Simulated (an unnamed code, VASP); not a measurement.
# YbP in two plane-wave programs

Aim: how closely do two programs agree when they are given the same cell, functional and k mesh? The cell is taken from a series of runs on this material, whose earlier steps may have relaxed, scaled, displaced or heated it; both programs get it as it stands.

Program: the unnamed code. Level of theory: plane waves, with VASP 6.6.1 beside it; single point at PBE, DFT+U. Results are calculated unless marked as measured.

## (1) Starting point

Symmetry: Fm-3m, No. 225, cubic system. Conventional cell: a = 5.551 Å, b = 5.551 Å, c = 5.551 Å, α = 90.00°, β = 90.00°, γ = 90.00°. Yb has 6 P at 2.78 Å nearest. Nearest to P lie 6 Yb at 2.78 Å. Farther neighbours are not listed.

## (2) the unnamed code: single point, PBE, DFT+U

The unnamed code runs on its default PAW (the set named soft_2) files.

With cell and atoms fixed, the geometry can't cause a difference; cores, projectors, grids and the points listed under the comparison can.

Input file input.yaml:

```yaml
crystal:
  lattice:
    - [0.0, 2.77575, 2.77575]
    - [2.77575, 0.0, 2.77575]
    - [2.77575, 2.77575, 0.0]
  atoms:
    - { symbol: Yb, position: [0.5, 0.5, 0.5], spin: 1.0 }
    - { symbol: P, position: [0.0, 0.0, 0.0] }
magnetization:
  spin_polarized: true
kpoints:
  mp_grid: { grid: [12, 12, 12] }
hamiltonian:
  xc: pbe
  hubbard: { sites: [{ species: Yb, l: f, u_eff: 6.12 }] }
scf:
  occupations: { method: fermi_dirac, width: 0.1 }
output:
  eigenvalues: true
```

On the command line:

```bash
> dft run input.yaml --threads 2 --pin off --max-ram 5120MiB --backend cpu --events-out ev --progress --plain --runs-dir out
```

Numbers of over 12 decimals in the logs are rounded to 6 here.

What it wrote:

```text
Yb: projections on atomic orbitals take those of the free atom [Kr 4d10] 4f14 5s2 5p6 5d0 6s2, of charge +0.00 (hamiltonian.pseudopotentials.projection_atoms); the dataset's partial waves leave at most 1.5e-4 of an orbital's norm unspanned inside its sphere
P: projections on atomic orbitals take those of the free atom [Ne] 3s2 3p3, of charge +0.00 (hamiltonian.pseudopotentials.projection_atoms); the dataset's partial waves leave at most 1.0e-7 of an orbital's norm unspanned inside its sphere
Engine: dft, aarch64-unknown-linux-gnu
Pseudopotentials: kind: paw
Pseudopotential: Yb, paw, valence charge 24, recommended cutoff 420 eV (normal), Yb.paw
Pseudopotential: P, paw, valence charge 5, recommended cutoff 420 eV (normal), P.paw
Functional definition: PBE
  parameter kappa = 0.804
  parameter beta = 0.066725
  exchange = pbe_x(kappa = kappa, mu = beta*pi^2/3)
  correlation = pbe_c(beta = beta)
Crystal: 2 atoms, lattice volume = 42.773 Å³
Basis set: ecut = 420 eV, 869 PW (Γ)
Bands: 21, of which v1, the nominal top of the filled ones, is band 15 counted from 1 (14 counted from 0)
Symmetry: 48 space group operations
Space group: Fm-3m (ITA 225), of the structure as read, at distance tolerance 3.5e-5 Å
Magnetic group: BNS 225.116 (UNI 1618), of the structure as read, at distance tolerance 3.5e-5 Å
k-points: 72 of 1728
Non-local potential: Yb, projectors of the file, l = 0: 3, l = 1: 2, l = 2: 2, l = 3: 3
Non-local potential: P, projectors of the file, l = 0: 2, l = 1: 2, l = 2: 2
PAW form: soft (Blöchl's): semilocal exchange-correlation on the pseudo side does not see the compensation charge
PAW one-centre angular grid: Yb, 590 points (default); XC on 64 Gauss nodes
PAW one-centre angular grid: P, 110 points (default); XC on 64 Gauss nodes
Initial density: superposition of atomic densities (chi_scale 0.1, normalization cell)
Initial wavefunctions: pseudopotential atomic-orbital guess
Functional: x = pbe(κ = 0.804, μ = 0.219515), c = pbe(β = 0.066725)
iter 1 solved again at ethr=2.44e-3 eV; its pass at ethr=3.10e-3 eV (dr2=7.09e-1 eV) is discarded
SCF iter   1: F=—  HF=-14552.087837 eV  |F-HF|=—  |Δ(HF+E_count)|=         —  Δρ=5.33e-2 (↑5.33e-2 ↓4.80e-2)  dr2=5.16e0  dr2_m=3.37e-3  M=0.952 μB ∫|m|=0.952 μB  β_m=0.30  ethr=2.44e-3  ⟨swp⟩=1.1  Hψ=19326  notcnv=0
preconditioner: auto → Kerker (q_TF=auto, 2.557 Å⁻¹)  [metal: Δε(μ)=0.030 eV  Ē_g=12.742 eV  σ=0.100 eV  W_gap=0.07  n_scr=14 (ndim 8)  ℏωp=29.5 eV  f_vac=0.000  D(μ)=0.76/eV (n_scr^D=0)]
spin=Collinear: Kerker preconditioning applied to the charge; magnetization (m = ρ↑ − ρ↓) channel mixes plain (no charge-response kernel on spin).
SCF iter   2: F=—  HF=-14551.979167 eV  |F-HF|=—  |Δ(HF+E_count)|=   1.09e-1  Δρ=2.92e-2 (↑2.92e-2 ↓2.33e-2)  dr2=1.80e0  dr2_m=5.46e-3  M=0.922 μB ∫|m|=0.922 μB  β_m=0.37  ethr=2.44e-3  ⟨swp⟩=2.9  Hψ=6517  notcnv=0
SCF iter   3: F=—  HF=-14551.965375 eV  |F-HF|=—  |Δ(HF+E_count)|=   1.38e-2  Δρ=2.59e-2 (↑1.93e-2 ↓2.59e-2)  dr2=1.21e0  dr2_m=5.72e-3  M=0.993 μB ∫|m|=0.999 μB  β_m=0.42  ethr=2.44e-3  ⟨swp⟩=1.5  Hψ=4319  notcnv=0
SCF iter   4: F=—  HF=-14551.926994 eV  |F-HF|=—  |Δ(HF+E_count)|=   3.84e-2  Δρ=5.51e-3 (↑5.51e-3 ↓5.23e-3)  dr2=3.88e-2  dr2_m=1.51e-3  M=1.002 μB ∫|m|=1.019 μB  β_m=0.54  ethr=2.44e-3  ⟨swp⟩=2.7  Hψ=6578  notcnv=0
SCF iter   5: F=—  HF=-14551.958466 eV  |F-HF|=—  |Δ(HF+E_count)|=   3.15e-2  Δρ=2.76e-3 (↑2.76e-3 ↓2.75e-3)  dr2=1.44e-2  dr2_m=6.68e-5  M=0.984 μB ∫|m|=0.995 μB  β_m=0.77  ethr=1.34e-4  ⟨swp⟩=2.3  Hψ=7027  notcnv=0
SCF iter   6: F=—  HF=-14551.984324 eV  |F-HF|=—  |Δ(HF+E_count)|=   2.59e-2  Δρ=3.68e-3 (↑9.07e-4 ↓3.68e-3)  dr2=6.03e-3  dr2_m=1.35e-3  M=0.959 μB ∫|m|=0.967 μB  β_m=0.88  ethr=4.97e-5  ⟨swp⟩=2.0  Hψ=5588  notcnv=0
SCF iter   7: F=—  HF=-14552.001397 eV  |F-HF|=—  |Δ(HF+E_count)|=   1.71e-2  Δρ=4.29e-3 (↑6.46e-4 ↓4.29e-3)  dr2=7.99e-3  dr2_m=2.03e-3  M=0.937 μB ∫|m|=0.942 μB  β_m=0.93  ethr=2.08e-5  ⟨swp⟩=1.1  Hψ=4184  notcnv=0
SCF iter   8: F=—  HF=-14552.007846 eV  |F-HF|=—  |Δ(HF+E_count)|=   6.45e-3  Δρ=2.09e-3 (↑4.74e-4 ↓2.09e-3)  dr2=2.65e-3  dr2_m=4.76e-4  M=0.929 μB ∫|m|=0.933 μB  β_m=0.96  ethr=2.08e-5  ⟨swp⟩=2.0  Hψ=5154  notcnv=0
SCF iter   9: F=—  HF=-14552.010079 eV  |F-HF|=—  |Δ(HF+E_count)|=   2.23e-3  Δρ=5.47e-4 (↑7.99e-5 ↓5.47e-4)  dr2=1.37e-4  dr2_m=3.07e-5  M=0.926 μB ∫|m|=0.930 μB  β_m=0.98  ethr=9.15e-6  ⟨swp⟩=2.1  Hψ=5411  notcnv=0
[...]
the search's bands could not separate two orbital orders of the open f shells, so an SCF was run in each to a loose threshold (22 iterations in all; the second only if the first converged). The order that converged lower by more than 1 meV is used, otherwise the one that the bands rank lower
Symmetry: 12 space group operations
k-points: 189 of 1728
Initial density: handed on by an earlier stage of this run
[...]
preconditioner: auto → Kerker (q_TF=auto, 2.557 Å⁻¹)  [metal: Δε(μ)=0.026 eV  Ē_g=14.962 eV  σ=0.100 eV  W_gap=0.07  n_scr=14 (ndim 8)  ℏωp=29.5 eV  f_vac=0.000  D(μ)=0.38/eV (n_scr^D=0)]
spin=Collinear: Kerker preconditioning applied to the charge; magnetization (m = ρ↑ − ρ↓) channel mixes plain (no charge-response kernel on spin).
[...]
SCF iter  14: F=—  HF=-14552.086083 eV  |F-HF|=—  |Δ(HF+E_count)|=   3.70e-6  Δρ=3.39e-5 (↑1.67e-5 ↓3.39e-5)  dr2=3.23e-7  dr2_m=1.84e-7  M=0.738 μB ∫|m|=0.749 μB  β_m=0.85  ethr=1.34e-7  ⟨swp⟩=1.0  Hψ=7480  notcnv=0  defer=156
SCF iter  15: F=—  HF=-14552.086084 eV  |F-HF|=—  |Δ(HF+E_count)|=   1.22e-6  Δρ=2.13e-5 (↑3.25e-6 ↓2.13e-5)  dr2=2.11e-7  dr2_m=3.87e-8  M=0.739 μB ∫|m|=0.750 μB  β_m=0.92  ethr=1.11e-9  ⟨swp⟩=3.1  Hψ=17425  notcnv=0  defer=156
SCF iter  16: F=—  HF=-14552.086084 eV  |F-HF|=—  |Δ(HF+E_count)|=   1.72e-7  Δρ=1.08e-5 (↑3.04e-6 ↓1.08e-5)  dr2=3.58e-8  dr2_m=1.49e-8  M=0.739 μB ∫|m|=0.750 μB  β_m=0.96  ethr=3.45e-10  ⟨swp⟩=7.5  Hψ=40992  notcnv=0
SCF iter  17: F=—  HF=-14552.086084 eV  |F-HF|=—  |Δ(HF+E_count)|=   2.11e-7  Δρ=1.39e-5 (↑2.13e-6 ↓1.39e-5)  dr2=7.19e-8  dr2_m=1.86e-8  M=0.739 μB ∫|m|=0.750 μB  β_m=0.98  ethr=1.23e-10  ⟨swp⟩=4.9  Hψ=31214  notcnv=0
SCF iter  18: F=-14552.086084 eV  HF=-14552.086084 eV  |F-HF|=4.95e-10  |Δ(HF+E_count)|=   4.10e-8  Δρ=1.54e-6 (↑6.60e-7 ↓1.54e-6)  dr2=1.42e-9  dr2_m=1.35e-10  M=0.739 μB ∫|m|=0.750 μB  ethr=1.23e-10  ⟨swp⟩=4.8  Hψ=29092  notcnv=0
SCF 1 converged in 18 iterations: F = -14552.086084 eV  dr2 = 1.42e-9
  greatest PAW one-centre occupation: 0.997 electrons in one spin orbital (limit 2), on the Yb atom at site 0 (counted from 0), in its partial waves of l = 0
Initial density: read from a saved state, or passed on in memory by an earlier SCF of this step, an earlier step, the calling program or the single point that the run made first
Starting moments: Σ|m| = 1 μB on 1 of 2 sites; this step starts from the density that it was given
Initial wavefunctions: those read from a saved state, or passed on in memory by an earlier step or the calling program
iter 1 solved again at ethr=4.83e-12 eV; its pass at ethr=3.45e-6 eV (dr2=1.40e-9 eV) is discarded
SCF iter   1: F=—  HF=-14552.086084 eV  |F-HF|=—  |Δ(HF+E_count)|=         —  Δρ=1.54e-6 (↑6.59e-7 ↓1.54e-6)  dr2=1.41e-9  dr2_m=1.35e-10  M=0.739 μB ∫|m|=0.750 μB  ethr=4.83e-12  ⟨swp⟩=1.9  Hψ=51569  notcnv=0
preconditioner: auto → Kerker (q_TF=auto, 2.557 Å⁻¹)  [metal: Δε(μ)=0.009 eV  Ē_g=14.008 eV  σ=0.100 eV  W_gap=0.02  n_scr=14 (ndim 8)  ℏωp=29.5 eV  f_vac=0.000  D(μ)=2.18/eV (n_scr^D=14)]
spin=Collinear: Kerker preconditioning applied to the charge; magnetization (m = ρ↑ − ρ↓) channel mixes plain (no charge-response kernel on spin).
SCF iter   2: F=—  HF=-14552.086094 eV  |F-HF|=—  |Δ(HF+E_count)|=   9.84e-6  Δρ=4.84e-4 (↑1.09e-4 ↓4.84e-4)  dr2=1.51e-4  dr2_m=1.54e-5  M=0.743 μB ∫|m|=0.754 μB  ethr=3.45e-6  ⟨swp⟩=1.9  Hψ=36707  notcnv=0
SCF iter   3: F=—  HF=-14552.086084 eV  |F-HF|=—  |Δ(HF+E_count)|=   9.86e-6  Δρ=1.30e-5 (↑3.79e-6 ↓1.30e-5)  dr2=7.65e-8  dr2_m=2.33e-8  M=0.739 μB ∫|m|=0.750 μB  ethr=3.45e-10  ⟨swp⟩=2.9  Hψ=25789  notcnv=0
SCF iter   4: F=-14552.086084 eV  HF=-14552.086084 eV  |F-HF|=6.55e-11  |Δ(HF+E_count)|=   1.32e-8  Δρ=3.41e-7 (↑8.45e-8 ↓3.41e-7)  dr2=7.32e-11  dr2_m=8.97e-12  M=0.739 μB ∫|m|=0.750 μB  ethr=3.45e-10  ⟨swp⟩=1.0  Hψ=17388  notcnv=0
an SCF along what the orbitals of the run's state read of its open shells (or to have them read: on a GPU, or by another smearing), with 36 of the crystal's symmetry operations given up (189 k-points in place of 72), reached no lower state that the run goes on to. This is no proof of a minimum
SCF converged after 61 iterations (43 of them in the search for the orbital order of the open f shells)
Magnetization: 0.7387 μB (14.8693 up, 14.1307 down)
Absolute magnetization: 0.7475 μB (∫|ρ↑−ρ↓|, with the PAW one-centre terms)
Spin contamination: 0.0362 ħ² per cell (⟨S²⟩ above its minimum at these occupations)
Per-site moments (μB) at R_I (Å): [(0.713605, 1.144997), (0.0079101, 1.144997)]
Free energy (F): -14552.086084 eV
Harris-Foulkes:  -14552.086084 eV  (|F-HF|=4.95e-10)
Internal energy: -14552.018067 eV  (E = F + TS)
E sigma→0 (E₀):  -14552.052076 eV
Entropy (-TS):   -0.068018 eV (-34.009 meV/atom)
Fermi energy:    11.513750 eV
--- Per-component energies (eV) ---
  E_band       = -2.004898
  E_kinetic    = 439.345266
  E_local      = -6165.961324  (includes V_loc(G=0)·N_el)
  E_nonlocal   = 548.122023
  E_hartree    = 2674.049926
  E_xc         = -232.527867
  E_vxc        = -274.238555  (∫ρ·V_xc dr)
  E_hubbard    = 0.715849  (on-site DFT+U / exact-exchange correction)
  E_vhub       = -39.206789  (the Hubbard potential's part of the band-sum identity)
  E_paw        = -7902.920589  (= ΣΔE_a)
  E_vpaw       = 141.831498  (= ΣTr[D̂ρ^β])
  E_aug_tail   = 0.000006  (compensation charges beyond the density's cutoff)
  E_ewald      = -3912.841356
  E_smearing   = -0.068018  (= −TS)
  E_closure    = -0.000000  (closes the sum)
  Σ components = -14552.086084   (vs F -14552.086084, Δ=0.00e0)
--- Band table (eV; the first three rows and the last of 378) ---
  k-point 0 ↑: bands = [... 11 lower, 6.6992, 12.6835, 12.7279, 12.7279, 14.0672, 14.1179, 14.1179, 14.9583, ... 2 higher]
  k-point 1 ↑: bands = [... 11 lower, 6.6995, 12.0321, 12.2878, 12.3264, 14.2580, 14.2926, 14.3679, 15.4370, ... 2 higher]
  k-point 2 ↑: bands = [... 11 lower, 6.7009, 10.8326, 11.6023, 11.6385, 14.5950, 14.6708, 14.6884, 16.5026, ... 2 higher]
  k-point 188 ↓: bands = [... 11 lower, 8.6465, 9.7820, 10.3092, 11.5958, 15.5610, 15.7800, 17.4406, 18.4073, ... 2 higher]
Occupation matrices written to <dir>
```

It took 4.2 min on 2 threads of Arm Neoverse N1, shared host; peak memory 1.1 GiB.

The column dr2 measures how far the density is from self-consistency, as an energy; F and HF (Harris–Foulkes) agree once it is small.

(Continued in part 2 of 2.)

[Lines on the potential files, build, host, timing and source positions are cut from VASP's logs without a mark.]

[Logs are printed without paths, hosts, clocks, repeated set-up lines and the standing remarks that a program may print on its own settings, such as how far it seeks lower states.]

[Hosts, paths, dates, database ids (printed as entryN), source tags and the programs' standing remarks are cut or masked in the printed files.]
